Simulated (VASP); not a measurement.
# V3As2 (V3As2 (P4/m)) (P4/m) in VASP: single point with PBEsol

Aim: the single point of V3As2 (V3As2 (P4/m)) with PBEsol.

Program: VASP 6.6.1. These are calculated values, not measurements. Logs are shortened: lines on timing, memory, paths and dates and some standing lists are left out, and cuts for length are marked.

## 1. The cell of the first run

It takes space group P4/m (No. 83, tetragonal). Conventional cell: a = 9.306 Å, b = 9.306 Å, c = 3.243 Å, α = 90.00°, β = 90.00°, γ = 90.00°. Within 3.2 Å of V (site symmetry m) lie 5 As at 2.40 to 2.52 Å and 6 V at 2.63 to 3.10 Å. V (site symmetry m) has 5 As at 2.44 to 2.52 Å and 6 V at 2.76 to 3.15 Å within 3.2 Å. Within 3.2 Å of V (site symmetry 2/m) lie 6 As at 2.43 to 2.59 Å. Within 3.3 Å of V (site symmetry 4/m) lie 4 As at 2.52 Å and 10 V at 2.76 to 3.24 Å. V (site symmetry 4/m) has 10 V at 2.63 to 3.24 Å and 4 As at 2.69 Å within 3.5 Å. As (site symmetry m) has 7 V at 2.40 to 2.52 Å within 3.2 Å. Within 3.3 Å of As (site symmetry m) lie 8 V at 2.49 to 2.69 Å and 4 As at 3.24 to 3.29 Å.

## 2. Single point, PBEsol, collinear spin, ferromagnetic start

Contents of INCAR:

```
SYSTEM = V3As2
  PREC = Accurate
  ENCUT = 520
  EDIFF = 1E-6
  ISMEAR = -1
  SIGMA = 0.05
  LREAL = Auto
  LASPH = .True.
  NELM = 150
  ALGO = Normal
  ISIF = 2
  LWAVE = .False.
  LCHARG = .False.
  ISPIN = 2
  MAGMOM = 1 1 1 1 1 1 1 1 1 1 1 1 0 0 0 0 0 0 0 0
  LORBIT = 11
  LMAXMIX = 4
  GGA = PS
  NBANDS = 118
  KPAR = 4
```

Contents of KPOINTS:

```
Automatic mesh
0
Gamma
  4 4 12
  0 0 0
```

Contents of POSCAR:

```
V3As2
1.0
    9.3058412590      0.0000000000      0.0000000000
    0.0000000000      9.3058412590      0.0000000000
    0.0000000000      0.0000000000      3.2434023912
V As
12 8
Direct
    0.6347419887      0.6767521488      0.5000000000
    0.3232478512      0.6347419887      0.5000000000
    0.6767521488      0.3652580113      0.5000000000
    0.3652580113      0.3232478512      0.5000000000
    0.8980419403      0.7831902398      0.0000000000
    0.2168097602      0.8980419403      0.0000000000
    0.7831902398      0.1019580597      0.0000000000
    0.1019580597      0.2168097602      0.0000000000
    0.5000000000      0.0000000000      0.5000000000
    0.0000000000      0.5000000000      0.5000000000
    0.0000000000      0.0000000000      0.5000000000
    0.5000000000      0.5000000000      0.0000000000
    0.7451778916      0.9097117450      0.5000000000
    0.0902882550      0.7451778916      0.5000000000
    0.9097117450      0.2548221084      0.5000000000
    0.2548221084      0.0902882550      0.5000000000
    0.7867087857      0.5364114319      0.0000000000
    0.4635885681      0.7867087857      0.0000000000
    0.5364114319      0.2132912143      0.0000000000
    0.2132912143      0.4635885681      0.0000000000
```

Potentials or basis: VASP PAW PBE potentials, release 64 (V_sv, As).

Command:

```sh
$ cat potpaw_PBE.64/V_sv/POTCAR potpaw_PBE.64/As/POTCAR > POTCAR
$ mpirun -np 4 vasp_std > vasp.out
```

OUTCAR:

```text
SYSTEM = V3As2
   PREC = Accurate
   ENCUT = 520
   EDIFF = 1E-6
   ISMEAR = -1
   LREAL = Auto
   LASPH = .True.
   NELM = 150
   ISIF = 2
   ISPIN = 2
   LORBIT = 11
   GGA = PS

 ion  position               nearest neighbor table
   1  0.635  0.677  0.500-  13 2.40  18 2.49  18 2.49  17 2.52  17 2.52  12 2.63  12 2.63
   2  0.323  0.635  0.500-  14 2.40  20 2.49  20 2.49  18 2.52  18 2.52  12 2.63  12 2.63
   3  0.677  0.365  0.500-  15 2.40  17 2.49  17 2.49  19 2.52  19 2.52  12 2.63  12 2.63
   4  0.365  0.323  0.500-  16 2.40  19 2.49  19 2.49  20 2.52  20 2.52  12 2.63  12 2.63
   5  0.898  0.783  0.000-  14 2.44  14 2.44  13 2.46  13 2.46  17 2.52  11 2.76  11 2.76
   6  0.217  0.898  0.000-  16 2.44  16 2.44  14 2.46  14 2.46  18 2.52  11 2.76  11 2.76
   7  0.783  0.102  0.000-  13 2.44  13 2.44  15 2.46  15 2.46  19 2.52  11 2.76  11 2.76
   8  0.102  0.217  0.000-  15 2.44  15 2.44  16 2.46  16 2.46  20 2.52  11 2.76  11 2.76
   9  0.500  0.000  0.500-  13 2.43  16 2.43  18 2.59  19 2.59  18 2.59  19 2.59
  10  0.000  0.500  0.500-  14 2.43  15 2.43  17 2.59  20 2.59  17 2.59  20 2.59
  11  0.000  0.000  0.500-  13 2.52  14 2.52  15 2.52  16 2.52   5 2.76   6 2.76   7 2.76   8 2.76
                             5 2.76   6 2.76   7 2.76   8 2.76
  12  0.500  0.500  0.000-   1 2.63   2 2.63   3 2.63   4 2.63   1 2.63   2 2.63   3 2.63   4 2.63
                            17 2.69  18 2.69  19 2.69  20 2.69
  13  0.745  0.910  0.500-   1 2.40   9 2.43   7 2.44   7 2.44   5 2.46   5 2.46  11 2.52
  14  0.090  0.745  0.500-   2 2.40  10 2.43   5 2.44   5 2.44   6 2.46   6 2.46  11 2.52
  15  0.910  0.255  0.500-   3 2.40  10 2.43   8 2.44   8 2.44   7 2.46   7 2.46  11 2.52
  16  0.255  0.090  0.500-   4 2.40   9 2.43   6 2.44   6 2.44   8 2.46   8 2.46  11 2.52
  17  0.787  0.536  0.000-   3 2.49   3 2.49   1 2.52   1 2.52   5 2.52  10 2.59  10 2.59  12 2.69

  18  0.464  0.787  0.000-   1 2.49   1 2.49   2 2.52   2 2.52   6 2.52   9 2.59   9 2.59  12 2.69

  19  0.536  0.213  0.000-   4 2.49   4 2.49   3 2.52   3 2.52   7 2.52   9 2.59   9 2.59  12 2.69

  20  0.213  0.464  0.000-   2 2.49   2 2.49   4 2.52   4 2.52   8 2.52  10 2.59  10 2.59  12 2.69

  LATTYP: Found a simple tetragonal cell.
 ALAT       =     9.3058412590
 C/A-ratio  =     0.3485340337

  Lattice vectors:

 A1 = (   9.3058412590,   0.0000000000,   0.0000000000)
 A2 = (   0.0000000000,   9.3058412590,   0.0000000000)
 A3 = (   0.0000000000,   0.0000000000,   3.2434023912)

Analysis of symmetry for initial positions (statically):
=====================================================================
 Subroutine PRICEL returns:
 Original cell was already a primitive cell.

 Routine SETGRP: Setting up the symmetry group for a
 simple tetragonal supercell.

 Subroutine GETGRP returns: Found  8 space group operations
 (whereof  8 operations were pure point group operations)
 out of a pool of 16 trial point group operations.

The static configuration has the point symmetry C_4h.

Analysis of symmetry for dynamics (positions and initial velocities):
=====================================================================
 Subroutine PRICEL returns:
 Original cell was already a primitive cell.

 Routine SETGRP: Setting up the symmetry group for a
 simple tetragonal supercell.

 Subroutine GETGRP returns: Found  8 space group operations
 (whereof  8 operations were pure point group operations)
 out of a pool of 16 trial point group operations.

The dynamic configuration has the point symmetry C_4h.

Analysis of structural, dynamic, and magnetic symmetry:
=====================================================================
 Subroutine PRICEL returns:
 Original cell was already a primitive cell.

 Routine SETGRP: Setting up the symmetry group for a
 simple tetragonal supercell.

 Subroutine GETGRP returns: Found  8 space group operations
 (whereof  8 operations were pure point group operations)
 out of a pool of 16 trial point group operations.

The overall configuration has the point symmetry C_4h.

 Subroutine INISYM returns: Found  8 space group operations
 (whereof  8 operations are pure point group operations),
 and found     1 'primitive' translations

----------------------------------------------------------------------------------------

                                     Primitive cell

  volume of cell :     280.8744

  direct lattice vectors                    reciprocal lattice vectors
     9.305841259  0.000000000  0.000000000     0.107459387  0.000000000  0.000000000
     0.000000000  9.305841259  0.000000000     0.000000000  0.107459387  0.000000000
     0.000000000  0.000000000  3.243402391     0.000000000  0.000000000  0.308318204

  length of vectors
     9.305841259  9.305841259  3.243402391     0.107459387  0.107459387  0.308318204

  position of ions in fractional coordinates (direct lattice)
     0.634741989  0.676752149  0.500000000
     0.323247851  0.634741989  0.500000000
[... 57 lines left out ...]
  Length of vectors
     0.026864847  0.026864847  0.025693184

  Shift w.r.t. Gamma in fractional coordinates (k-lattice)
     0.000000000  0.000000000  0.000000000

 Subroutine IBZKPT returns following result:
 ===========================================

 Found     42 irreducible k-points:

 Following reciprocal coordinates:
            Coordinates               Weight
  0.000000  0.000000  0.000000      1.000000
  0.250000  0.000000  0.000000      4.000000
  0.500000  0.000000  0.000000      2.000000
  0.250000  0.250000  0.000000      4.000000
  0.500000  0.250000  0.000000      4.000000
  0.500000  0.500000  0.000000      1.000000
[... 16 lines left out ...]
  0.500000  0.250000  0.250000      8.000000
  0.500000  0.500000  0.250000      2.000000
 [... further k-points ...]
   k-points           NKPTS =     42   k-points in BZ     NKDIM =     42   number of bands    NBANDS=    118
   number of dos      NEDOS =    301   number of ions     NIONS =     20
   total plane-waves  NPLWV = 117600
   dimension x,y,z NGX =    70 NGY =   70 NGZ =   24
   dimension x,y,z NGXF=   140 NGYF=  140 NGZF=   48
   ions per type =              12   8
   NGX,Y,Z   is equivalent  to a cutoff of  12.51, 12.51, 12.30 a.u.
   NGXF,Y,Z  is equivalent  to a cutoff of  25.01, 25.01, 24.60 a.u.
 SYSTEM =  V3As2
   PREC   = accura    normal or accurate (medium, high low for compatibility)
   ISTART =      0    job   : 0-new  1-cont  2-samecut
   ICHARG =      2    charge: 1-file 2-atom 10-const
   ISPIN  =      2    spin polarized calculation?
   LNONCOLLINEAR =      F non collinear calculations
   LSORBIT =      F    spin-orbit coupling
   LASPH  =      T    aspherical Exc in radial PAW
   ENCUT  =  520.0 eV  38.22 Ry    6.18 a.u.  17.30 17.30  6.03*2*pi/ulx,y,z
   NELM   =    150;   NELMIN=  2; NELMDL= -5     # of ELM steps
   EDIFF  = 0.1E-05   stopping-criterion for ELM
   LREAL  =      T    real-space projection
   EDIFFG = 0.1E-04   stopping-criterion for IOM
   NSW    =      0    number of steps for IOM
   IBRION =     -1    ionic relax: 0-MD 1-quasi-New 2-CG
   NFREE  =      0    steps in history (QN), initial steepest desc. (CG)
   ISIF   =      2    stress and relaxation
   ISYM   =      2    0-nonsym 1-usesym 2-fastsym
   POTIM  = 0.5000    time-step for ionic-motion
   TEBEG  =    0.0;   TEEND  =   0.0 temperature during run
   PSTRESS=    0.0 pullay stress
   NELECT =     196.0000    total number of electrons
   NUPDOWN=      -1.0000    fix difference up-down
   EMIN   =  10.00;   EMAX   =-10.00  energy-range for DOS
   EFERMI =   0.00;   METHOD = LEGACY
   ISMEAR =    -1;   SIGMA  =   0.05  broadening in eV -4-tet -1-fermi 0-gaus
   EFERMI_NEDOS =   21; number of points for ismear=-14 and -15
   IALGO  =     38    algorithm
   IMIX   =      4    mixing-type and parameters
     AMIX     =   0.40;   BMIX     =  1.00
     AMIX_MAG =   1.60;   BMIX_MAG =  1.00
  volume/ion in A,a.u.               =      14.04        94.77
  Fermi-wavevector in a.u.,A,eV,Ry     =   1.452076  2.744027 28.688238  2.108526
  Thomas-Fermi vector in A             =   2.569500
   LORBIT       =     11    0 simple, 1 ext, 2 COOP (PROOUT), +10 PAW based schemes
   GGA     = PS    functional components
   LHFCALC =     F    Hartree Fock is set to
   AEXX    =    0.0000 exact exchange contribution
   IVDW    =     0    specifies the selected vdW correction
   LEPSILON=     F    determine dielectric tensor
   LRPA    =     F    only Hartree local field effects (RPA)
 spin polarized calculation
  energy-cutoff  :      520.00
  volume of cell :      280.87
 maximum number of plane-waves:      7620
 NGX is ok and might be reduce to    70
   NGX = 35   NGY = 35   NGZ = 13

 number of electron     196.0000000 magnetization      12.0000000

 number of electron     195.9999951 magnetization       0.0010170

 Free energy of the ion-electron system (eV)
  ---------------------------------------------------
  ext. energy  EPLUGINS =         0.00000000
  ---------------------------------------------------
  free energy    TOTEN  =      -167.01457022 eV

  energy without entropy =     -166.85626054  energy(sigma->0) =     -166.93541538

 E-fermi :   9.6914     XC(G=0): -12.5067

 val. band max:        9.6895757538   @ k =   0.2500   0.2500   0.0000
 cond. band min:       9.6931090677   @ k =   0.5000   0.2500   0.2500
 fundamental gap:      0.0035333139
 Fermi energy:         9.6913991771

 spin component 1

 k-point     1 :       0.0000    0.0000    0.0000
  band No.  band energies     occupation
      1     -54.5345      1.00000
      2     -54.5345      1.00000
      3     -54.4029      1.00000
      4     -54.3688      1.00000
      5     -54.3688      1.00000
      6     -54.3641      1.00000
[... 2701 lines left out ...]
    109      10.7211      0.00000
    110      10.8578      0.00000

 [... further k-points ...]

 spin component 2

 k-point     1 :       0.0000    0.0000    0.0000
  band No.  band energies     occupation
      1     -54.5350      1.00000
      2     -54.5350      1.00000
      3     -54.4029      1.00000
      4     -54.3687      1.00000
      5     -54.3687      1.00000
      6     -54.3639      1.00000
[... 2701 lines left out ...]
    109      10.7210      0.00000
    110      10.8579      0.00000

 [... further k-points ...]

 [bands above 110 left out]

------------------------ aborting loop because EDIFF is reached ----------------------------------------

  FORCE on cell =-STRESS in cart. coord.  units (eV):
  Direction    XX          YY          ZZ          XY          YZ          ZX
  --------------------------------------------------------------------------------------
  -------------------------------------------------------------------------------------
  Total        0.1682943      0.1682943      0.5136489      0.0000003      0.0000000      0.0000000
  in kB        0.9599927      0.9599927      2.9299811      0.0000019      0.0000000      0.0000000
  external PRESSURE =       1.6166555 kB  Pullay stress =       0.0000000 kB

 VOLUME and BASIS-vectors are now :
 -----------------------------------------------------------------------------
  energy-cutoff  :      520.00
  volume of cell :      280.87
      direct lattice vectors                 reciprocal lattice vectors
     9.305841259  0.000000000  0.000000000     0.107459387  0.000000000  0.000000000
     0.000000000  9.305841259  0.000000000     0.000000000  0.107459387  0.000000000
     0.000000000  0.000000000  3.243402391     0.000000000  0.000000000  0.308318204

 POSITION                                       TOTAL-FORCE (eV/Angst)
 -----------------------------------------------------------------------------------
      5.90681      6.29775      1.62170         0.059832     -0.008212      0.000000
      3.00809      5.90681      1.62170         0.008212      0.059832     -0.000000
      6.29775      3.39903      1.62170        -0.008212     -0.059832      0.000000
      3.39903      3.00809      1.62170        -0.059832      0.008212     -0.000000
      8.35704      7.28824      0.00000         0.001798      0.009944      0.000000
      2.01760      8.35704      0.00000        -0.009944      0.001798      0.000000
[... 8 lines left out ...]
      8.46563      2.37133      1.62170         0.015868      0.081164      0.000000
      2.37133      0.84021      1.62170         0.081164     -0.015868      0.000000
      7.32099      4.991
```

Run time: 51 min. Hardware: 4 MPI ranks of Intel Xeon Platinum 8375C at 2.90GHz (Ice Lake), shared host; peak memory 1.6 GiB.

Results:

| Property | Result |
| --- | --- |
| Free energy | -167.0146 eV |
| Pressure | 0.2 GPa |
| Largest force | 0.094 eV/Å |
| Band gap on the k mesh | zero (filled and empty bands overlap) |
| Net moment | 0.00 μB per cell |
| Valence electrons inside the program's atomic spheres | V 11.68, 11.64, 11.54, 11.66; As 3.00, 2.92 |

Forces in eV/Å, atoms in the order of the input:
```
V    0.060 -0.008  0.000
V    0.008  0.060  0.000
V   -0.008 -0.060  0.000
V   -0.060  0.008  0.000
V    0.002  0.010  0.000
V   -0.010  0.002  0.000
V    0.010 -0.002  0.000
V   -0.002 -0.010  0.000
V    0.000  0.000  0.000
V    0.000  0.000  0.000
V    0.000  0.000  0.000
V    0.000  0.000  0.000
As  -0.081  0.016  0.000
As  -0.016 -0.081  0.000
As   0.016  0.081  0.000
As   0.081 -0.016  0.000
As   0.074 -0.059  0.000
As   0.059  0.074  0.000
As  -0.059 -0.074  0.000
As  -0.074  0.059  0.000
```

Caveat: the PAW data sets were made with another functional, which shifts forces and pressure a little.
